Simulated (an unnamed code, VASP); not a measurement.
# Cross-check of GaAs between VASP and the unnamed code, part 2 of 2

Wanted: the spread between two codes on one cell, functional and k mesh.

VASP 6.6.1 and the unnamed code.

So far: The starting structure; the unnamed code: relaxation of cell and atoms, r2SCAN with rVV10.

**3. VASP: relaxation of cell and atoms, r2SCAN with rVV10**

Level of this step: r2SCAN with rVV10; plane waves and PAW (As, Ga_d) (VASP).

The same cell, functional, mesh and smearing now go to VASP, with its own data sets and cutoff.

Lines of VASP's logs that name or quote its potential files are left out.

File INCAR:

```
SYSTEM = GaAs
PREC = Accurate
ENCUT = 450
EDIFF = 1E-07
NELM = 100
ISMEAR = 0
SIGMA = 0.03
LREAL = .FALSE.
ALGO = Normal
METAGGA = R2SCAN
LUSE_VDW = .TRUE.
IVDW_NL = 2
BPARAM = 11.95
CPARAM = 0.0093
LASPH = .TRUE.
NBANDS = 15
LORBIT = 11
LWAVE = .FALSE.
LCHARG = .FALSE.
KPAR = 4
IBRION = 2
NSW = 50
ISIF = 3
EDIFFG = -0.002
```

File POSCAR:

```
GaAs
1.0
    0.0000000000      2.8268500000      2.8268500000
    2.8268500000      0.0000000000      2.8268500000
    2.8268500000      2.8268500000      0.0000000000
As Ga
1 1
Direct
    0.7500000000      0.7500000000      0.7500000000
    0.0000000000      0.0000000000      0.0000000000
```

File KPOINTS:

```
Automatic mesh
0
Gamma
10 10 10
0 0 0
```

Potentials, in the order of the species: As and Ga_d (PBE family, release 64).

Command:

```console
> mpirun -np 4 vasp_std
```

Numbers of over 12 decimals in the logs are rounded to 6 here.

What it wrote:

```text
[banner, memory and clock lines left out]
running    4 mpi-ranks, on    1 nodes
 distrk:  each k-point on    1 cores,    4 groups
 distr:  one band on    1 cores,    1 groups

 POSCAR found type information on POSCAR AsGa
 POSCAR found :  2 types and       2 ions
|                                                                             |
|               ----> ADVICE to this user running VASP <----                  |
|                                                                             |
|     You have switched on vdW-DFT.                                           |
|     This routine was written and supplied by Jiri Klimes. We recommend      |
|     that you carefully read and cite the following publications:            |
|       J. Klimes, D.R. Bowler, A. Michelides                                 |
|          J. Phys.: Cond Matt. 22 022201 (2010)                              |
|       J. Klimes, D.R. Bowler, A. Michelides                                 |
|          Phys. Rev. B. 83, 195131 (2011)                                    |
|     and references therein.                                                 |
|                                                                             |

|                                                                             |
|               ----> ADVICE to this user running VASP <----                  |
|                                                                             |
|     You enforced a specific xc type in the INCAR file but a different       |
|     [... a line on the potential file left out ...]
|     I HOPE YOU KNOW WHAT YOU ARE DOING!                                     |
|                                                                             |

 LDA part: xc-table for (None), standard interpolation
 POSCAR, INCAR and KPOINTS ok, starting setup
 FFT: planning ... GRIDC
 FFT: planning ... GRID_SOFT
 FFT: planning ... GRID
 WAVECAR not read
 entering main loop
       N       E                     dE             d eps       ncg     rms          rms(c)
Total rVV10 correction in eV:      0.5280746    21.2593024
Total rVV10 correction in eV:      0.5280746    21.2593024
Total rVV10 correction in eV:      0.5280746    21.2593024
Total rVV10 correction in eV:      0.5280746    21.2593024
DAV:   1     0.598085174799E+02    0.59809E+02   -0.87158E+03  1466   0.155E+03
DAV:   2    -0.223525398654E+02   -0.82161E+02   -0.78776E+02  1557   0.305E+02
DAV:   3    -0.284966843344E+02   -0.61441E+01   -0.61214E+01  1746   0.680E+01
DAV:   4    -0.285861353493E+02   -0.89451E-01   -0.89437E-01  1574   0.910E+00
DAV:   5    -0.285874823611E+02   -0.13470E-02   -0.13470E-02  1894   0.102E+00    0.317E+00
Total rVV10 correction in eV:      0.5342749    21.2593009
Total rVV10 correction in eV:      0.5342749    21.2593009
Total rVV10 correction in eV:      0.5342749    21.2593009
Total rVV10 correction in eV:      0.5342749    21.2593009
DAV:   6    -0.265096902821E+02    0.20778E+01   -0.51771E-01  1683   0.140E+01    0.191E+00
Total rVV10 correction in eV:      0.5440796    21.2593008
Total rVV10 correction in eV:      0.5440796    21.2593008
Total rVV10 correction in eV:      0.5440796    21.2593008
Total rVV10 correction in eV:      0.5440796    21.2593008
DAV:   7    -0.265006837488E+02    0.90065E-02   -0.16733E-01  1641   0.352E+00    0.859E-01
Total rVV10 correction in eV:      0.5480940    21.2593009
Total rVV10 correction in eV:      0.5480940    21.2593009
Total rVV10 correction in eV:      0.5480940    21.2593009
Total rVV10 correction in eV:      0.5480940    21.2593009
DAV:   8    -0.265035398093E+02   -0.28561E-02   -0.79657E-03  1712   0.749E-01    0.318E-01
Total rVV10 correction in eV:      0.5499809    21.2593009
Total rVV10 correction in eV:      0.5499809    21.2593009
Total rVV10 correction in eV:      0.5499809    21.2593009
Total rVV10 correction in eV:      0.5499809    21.2593009
DAV:   9    -0.265037821397E+02   -0.24233E-03   -0.13459E-03  1637   0.424E-01    0.453E-02
Total rVV10 correction in eV:      0.5500904    21.2593009
Total rVV10 correction in eV:      0.5500904    21.2593009
Total rVV10 correction in eV:      0.5500904    21.2593009
Total rVV10 correction in eV:      0.5500904    21.2593009
DAV:  10    -0.265037852557E+02   -0.31159E-05   -0.11183E-04  1746   0.775E-02    0.234E-02
Total rVV10 correction in eV:      0.5503699    21.2593009
Total rVV10 correction in eV:      0.5503699    21.2593009
Total rVV10 correction in eV:      0.5503699    21.2593009
Total rVV10 correction in eV:      0.5503699    21.2593009
DAV:  11    -0.265037789836E+02    0.62720E-05   -0.12352E-05  1676   0.271E-02    0.235E-03
Total rVV10 correction in eV:      0.5503698    21.2593009
[...]
Total rVV10 correction in eV:      0.5504251    21.2593009
Total rVV10 correction in eV:      0.5504251    21.2593009
Total rVV10 correction in eV:      0.5504251    21.2593009
Total rVV10 correction in eV:      0.5504251    21.2593009
DAV:   1    -0.265053803107E+02   -0.16005E-02   -0.19248E-02  1781   0.265E+00    0.232E-01
Total rVV10 correction in eV:      0.5500722    21.2593008
Total rVV10 correction in eV:      0.5500722    21.2593008
Total rVV10 correction in eV:      0.5500722    21.2593008
Total rVV10 correction in eV:      0.5500722    21.2593008
[...]
Total rVV10 correction in eV:      0.5497117    21.2593008
   2 F= -.26503839E+02 E0= -.26503839E+02  d E =-.588275E-04
 trial-energy change:   -0.000059  1 .order   -0.000034   -0.000148    0.000080
 step:   0.7654(harm=  0.6486)  dis= 0.00000  next Energy=   -26.503848 (dE=-0.679E-04)
 bond charge predicted
       N       E                     dE             d eps       ncg     rms          rms(c)
Total rVV10 correction in eV:      0.5496981    21.2593008
Total rVV10 correction in eV:      0.5496981    21.2593008
Total rVV10 correction in eV:      0.5496981    21.2593008
Total rVV10 correction in eV:      0.5496981    21.2593008
DAV:   1    -0.265039377093E+02   -0.99199E-04   -0.10631E-03  1767   0.625E-01    0.543E-02
Total rVV10 correction in eV:      0.5497807    21.2593008
Total rVV10 correction in eV:      0.5497807    21.2593008
Total rVV10 correction in eV:      0.5497807    21.2593008
Total rVV10 correction in eV:      0.5497807    21.2593008
DAV:   2    -0.265038664958E+02    0.71214E-04   -0.10167E-04  1767   0.228E-01    0.256E-02
Total rVV10 correction in eV:      0.5498456    21.2593008
Total rVV10 correction in eV:      0.5498456    21.2593008
Total rVV10 correction in eV:      0.5498456    21.2593008
Total rVV10 correction in eV:      0.5498456    21.2593008
DAV:   3    -0.265038458825E+02    0.20613E-04   -0.18994E-05  1781   0.938E-02    0.529E-03
Total rVV10 correction in eV:      0.5498622    21.2593008
Total rVV10 correction in eV:      0.5498622    21.2593008
Total rVV10 correction in eV:      0.5498622    21.2593008
Total rVV10 correction in eV:      0.5498622    21.2593008
DAV:   4    -0.265038445957E+02    0.12868E-05   -0.26720E-06  1736   0.254E-02    0.109E-03
Total rVV10 correction in eV:      0.5498624    21.2593008
Total rVV10 correction in eV:      0.5498624    21.2593008
Total rVV10 correction in eV:      0.5498624    21.2593008
Total rVV10 correction in eV:      0.5498624    21.2593008
DAV:   5    -0.265038449922E+02   -0.39640E-06   -0.92454E-08   943   0.404E-03    0.854E-04
Total rVV10 correction in eV:      0.5498645    21.2593008
Total rVV10 correction in eV:      0.5498645    21.2593008
Total rVV10 correction in eV:      0.5498645    21.2593008
Total rVV10 correction in eV:      0.5498645    21.2593008
DAV:   6    -0.265038456219E+02   -0.62980E-06   -0.59674E-08   761   0.345E-03    0.195E-04
Total rVV10 correction in eV:      0.5498653    21.2593008
Total rVV10 correction in eV:      0.5498653    21.2593008
Total rVV10 correction in eV:      0.5498653    21.2593008
Total rVV10 correction in eV:      0.5498653    21.2593008
DAV:   7    -0.265038455260E+02    0.95959E-07   -0.80721E-09   747   0.892E-04
Total rVV10 correction in eV:      0.5498653    21.2593008
Total rVV10 correction in eV:      0.5498653    21.2593008
Total rVV10 correction in eV:      0.5498653    21.2593008
Total rVV10 correction in eV:      0.5498653    21.2593008
Total rVV10 correction in eV:      0.5498657    21.2593008
Total rVV10 correction in eV:      0.5498657    21.2593008
Total rVV10 correction in eV:      0.5498657    21.2593008
Total rVV10 correction in eV:      0.5498657    21.2593008
   3 F= -.26503846E+02 E0= -.26503846E+02  d E =-.657713E-04
 curvature:  -0.29 expect dE=-0.117E-05 dE for cont linesearch -0.117E-05
 ZBRENT: interpolating
 opt :   0.6567  next Energy=   -26.503847 (dE=-0.671E-04)
 bond charge predicted
       N       E                     dE             d eps       ncg     rms          rms(c)
Total rVV10 correction in eV:      0.5498595    21.2593008
Total rVV10 correction in eV:      0.5498595    21.2593008
Total rVV10 correction in eV:      0.5498595    21.2593008
Total rVV10 correction in eV:      0.5498595    21.2593008
DAV:   1    -0.265038657503E+02   -0.20128E-04   -0.22858E-04  1767   0.290E-01    0.251E-02
Total rVV10 correction in eV:      0.5498976    21.2593008
Total rVV10 correction in eV:      0.5498976    21.2593008
Total rVV10 correction in eV:      0.5498976    21.2593008
Total rVV10 correction in eV:      0.5498976    21.2593008
DAV:   2    -0.265038493259E+02    0.16424E-04   -0.21865E-05  1767   0.106E-01    0.118E-02
Total rVV10 correction in eV:      0.5499276    21.2593008
Total rVV10 correction in eV:      0.5499276    21.2593008
Total rVV10 correction in eV:      0.5499276    21.2593008
Total rVV10 correction in eV:      0.5499276    21.2593008
DAV:   3    -0.265038442162E+02    0.51097E-05   -0.40683E-06  1774   0.434E-02    0.245E-03
Total rVV10 correction in eV:      0.5499353    21.2593008
Total rVV10 correction in eV:      0.5499353    21.2593008
Total rVV10 correction in eV:      0.5499353    21.2593008
Total rVV10 correction in eV:      0.5499353    21.2593008
DAV:   4    -0.265038440517E+02    0.16449E-06   -0.57440E-07  1641   0.117E-02    0.497E-04
Total rVV10 correction in eV:      0.5499354    21.2593008
Total rVV10 correction in eV:      0.5499354    21.2593008
Total rVV10 correction in eV:      0.5499354    21.2593008
Total rVV10 correction in eV:      0.5499354    21.2593008
DAV:   5    -0.265038442359E+02   -0.18417E-06   -0.20664E-08   782   0.189E-03    0.395E-04
Total rVV10 correction in eV:      0.5499364    21.2593008
Total rVV10 correction in eV:      0.5499364    21.2593008
Total rVV10 correction in eV:      0.5499364    21.2593008
Total rVV10 correction in eV:      0.5499364    21.2593008
DAV:   6    -0.265038445400E+02   -0.30410E-06   -0.13291E-08   747   0.163E-03    0.923E-05
Total rVV10 correction in eV:      0.5499367    21.2593008
Total rVV10 correction in eV:      0.5499367    21.2593008
Total rVV10 correction in eV:      0.5499367    21.2593008
Total rVV10 correction in eV:      0.5499367    21.2593008
DAV:   7    -0.265038444922E+02    0.47851E-07   -0.18355E-09   733   0.437E-04
Total rVV10 correction in eV:      0.5499367    21.2593008
Total rVV10 correction in eV:      0.5499367    21.2593008
Total rVV10 correction in eV:      0.5499367    21.2593008
Total rVV10 correction in eV:      0.5499367    21.2593008
Total rVV10 correction in eV:      0.5499369    21.2593008
Total rVV10 correction in eV:      0.5499369    21.2593008
Total rVV10 correction in eV:      0.5499369    21.2593008
Total rVV10 correction in eV:      0.5499369    21.2593008
   4 F= -.26503844E+02 E0= -.26503844E+02  d E =-.647375E-04
 curvature:  -0.33 expect dE=-0.121E-08 dE for cont linesearch -0.121E-08
 trial: gam= 0.00000 g(F)=  0.298E-43 g(S)=  0.367E-08 ort =-0.739E-06 (trialstep = 0.931E+00)
 search vector abs. value=  0.377E-08
 reached required accuracy - stopping structural energy minimisation
```

Parts of OUTCAR (step 3):

```text
ion  position               nearest neighbor table
   1  0.750  0.750  0.750-   2 2.45   2 2.45   2 2.45   2 2.45
   2  0.000  0.000  0.000-   1 2.45   1 2.45   1 2.45   1 2.45

  LATTYP: Found a face centered cubic cell.
 ALAT       =     5.6537000000

 Subroutine GETGRP returns: Found 24 space group operations
 (whereof 24 operations were pure point group operations)

The static configuration has the point symmetry T_d .

 Found     47 irreducible k-points:

   k-points           NKPTS =     47   k-points in BZ     NKDIM =     47   number of bands    NBANDS=     15

   dimension x,y,z NGX =    28 NGY =   28 NGZ =   28
   dimension x,y,z NGXF=    56 NGYF=   56 NGZF=   56

   ENCUT  =  450.0 eV  33.07 Ry    5.75 a.u.   6.91  6.91  6.91*2*pi/ulx,y,z

   NELECT =      18.0000    total number of electrons

 k-points in reciprocal lattice and weights: Automatic mesh
   0.00000000  0.00000000  0.00000000       0.001
   0.10000000  0.00000000  0.00000000       0.008
   0.20000000  0.00000000  0.00000000       0.008
   0.30000000  0.00000000  0.00000000       0.008
   0.40000000  0.00000000  0.00000000       0.008
   0.50000000  0.00000000  0.00000000       0.004
   0.10000000  0.10000000  0.00000000       0.006
   0.20000000  0.10000000  0.00000000       0.024
   0.30000000  0.10000000  0.00000000       0.024
[...]
-0.30000000  0.40000000  0.20000000       0.024
  -0.30000000  0.50000000  0.20000000       0.012

 average (electrostatic) potential at core
       1 -54.9158       2 -71.2265

 E-fermi :   3.8869

 k-point     1 :       0.0000    0.0000    0.0000
  band No.  band energies     occupation
    ...
      5     -11.4434      2.00000
      6      -9.5449      2.00000
      7       3.6902      2.00000
      8       3.6902      2.00000
      9       3.6902      2.00000
     10       4.6904      0.00000
     11       7.7168      0.00000
     12       7.7170      0.00000
     13       7.7170      0.00000
     14      11.8512      0.00000
    ...

 k-point     2 :       0.1000    0.0000    0.0000
  band No.  band energies     occupation
    ...
      5     -11.4436      2.00000
      6      -9.4202      2.00000
      7       2.2440      2.00000
      8       3.5261      2.00000
      9       3.5261      2.00000
     10       5.5546      0.00000
     11       7.9625      0.00000
     12       7.9626      0.00000
     13       8.0062      0.00000
     14      12.5096      0.00000
    ...

 k-point     3 :       0.2000    0.0000    0.0000
  band No.  band energies     occupation
    ...
      5     -11.4435      2.00000
      6      -9.0626      2.00000
      7       0.3685      2.00000
      8       3.1699      2.00000
      9       3.1699      2.00000
     10       5.6417      0.00000
     11       8.4435      0.00000
     12       8.4436      0.00000
     13       9.2830      0.00000
     14      13.1364      0.00000
    ...

  Total        0.0002253      0.0002253      0.0002253      0.0000000     -0.0000000      0.0000000
  in kB        0.0080080      0.0080080      0.0080080      0.0000000     -0.0000000      0.0000000
  external PRESSURE =       0.0080080 kB  Pullay stress =       0.0000000 kB

  energy-cutoff  :      450.00
  volume of cell :       45.08
      direct lattice vectors                 reciprocal lattice vectors
     0.000000000  2.824821709  2.824821709    -0.177002321  0.177002321  0.177002321
     2.824821709  0.000000000  2.824821709     0.177002321 -0.177002321  0.177002321
     2.824821709  2.824821709 -0.000000000     0.177002321  0.177002321 -0.177002321

 POSITION                                       TOTAL-FORCE (eV/Angst)
 -----------------------------------------------------------------------------------
      4.23723      4.23723      4.23723         0.000000      0.000000      0.000000
      0.00000      0.00000      0.00000        -0.000000      0.000000     -0.000000
 -----------------------------------------------------------------------------------
    total drift:                                0.000012      0.000012      0.000012

  FREE ENERGIE OF THE ION-ELECTRON SYSTEM (eV)
  ---------------------------------------------------
  free  energy   TOTEN  =       -26.5038444922 eV

  energy  without entropy=      -26.5038444922  energy(sigma->0) =      -26.50384449

 reached required accuracy - stopping structural energy minimisation

 total charge
# of ion       s       p       d       tot
------------------------------------------
    1        1.203   1.637   0.033   2.872
    2        0.847   0.797   9.999  11.643
--------------------------------------------------
tot          2.050   2.433  10.032  14.514

[... 3 further parts left out ...]
```

CONTCAR:

```
GaAs
   1.00000000000000
     0.0000000000000000    2.8248217092910308    2.8248217092910308
     2.8248217092910308    0.0000000000000000    2.8248217092910308
     2.8248217092910308    2.8248217092910308   -0.0000000000000000
  As              Ga
     1     1
Direct
     0.7500000000000000    0.7500000000000000    0.7500000000000000
     0.0000000000000000    0.0000000000000000    0.0000000000000000
```

The run keeps the 24 symmetry operations of its start, so it cannot find a distortion of lower symmetry.

**4. Side by side**

Known differences besides the PAW data sets themselves: VASP keeps PBE cores, the unnamed code makes them for the functional; both relaxations stop at a tolerance, which leaves soft axes loose, and VASP keeps its plane-wave basis; the data sets hold 28 valence electrons in the unnamed code (default PAW (the set named soft_2) files) and 18 in VASP; the cutoff is 500 eV in the unnamed code and 450 eV in VASP; the unnamed code adds a Pulay correction to the stress that steers its cell, VASP none. Total energies have different zeros and are not compared.

Both answers:

| quantity | unnamed code | VASP | difference |
| --- | --- | --- | --- |
| volume (Å³) | 45.02 | 45.08 | -0.13 % |
| edge a after relaxation, in the typed setting (Å) | 3.993 | 3.995 | -0.04 % |

The walks stopped with -0.04 GPa left in the unnamed code and 0.00 GPa in VASP; each walk ends within a tolerance, so the volume difference is uncertain by about these residues over the bulk modulus, most in soft cells.

**5. Summary of results**

| Property | Result |
| --- | --- |
| difference in volume (relaxation of cell and atoms, r2SCAN with rVV10) | -0.13 % |

The difference in volume is -0.13 % (relaxation of cell and atoms, r2SCAN with rVV10), within the 1.2 % picked in this series as the mark of a large difference, as far as the stopping tolerances let one tell. How closely two codes agree says nothing of how well the functional describes the real material.

[Lines on the potential files, build, host, timing and source positions are cut from VASP's logs without a mark.]

[Logs are printed without paths, hosts, clocks, repeated set-up lines and the standing remarks that a program may print on its own settings, such as how far it seeks lower states.]

[Hosts, paths, dates, database ids (printed as entryN), source tags and the programs' standing remarks are cut or masked in the printed files.]
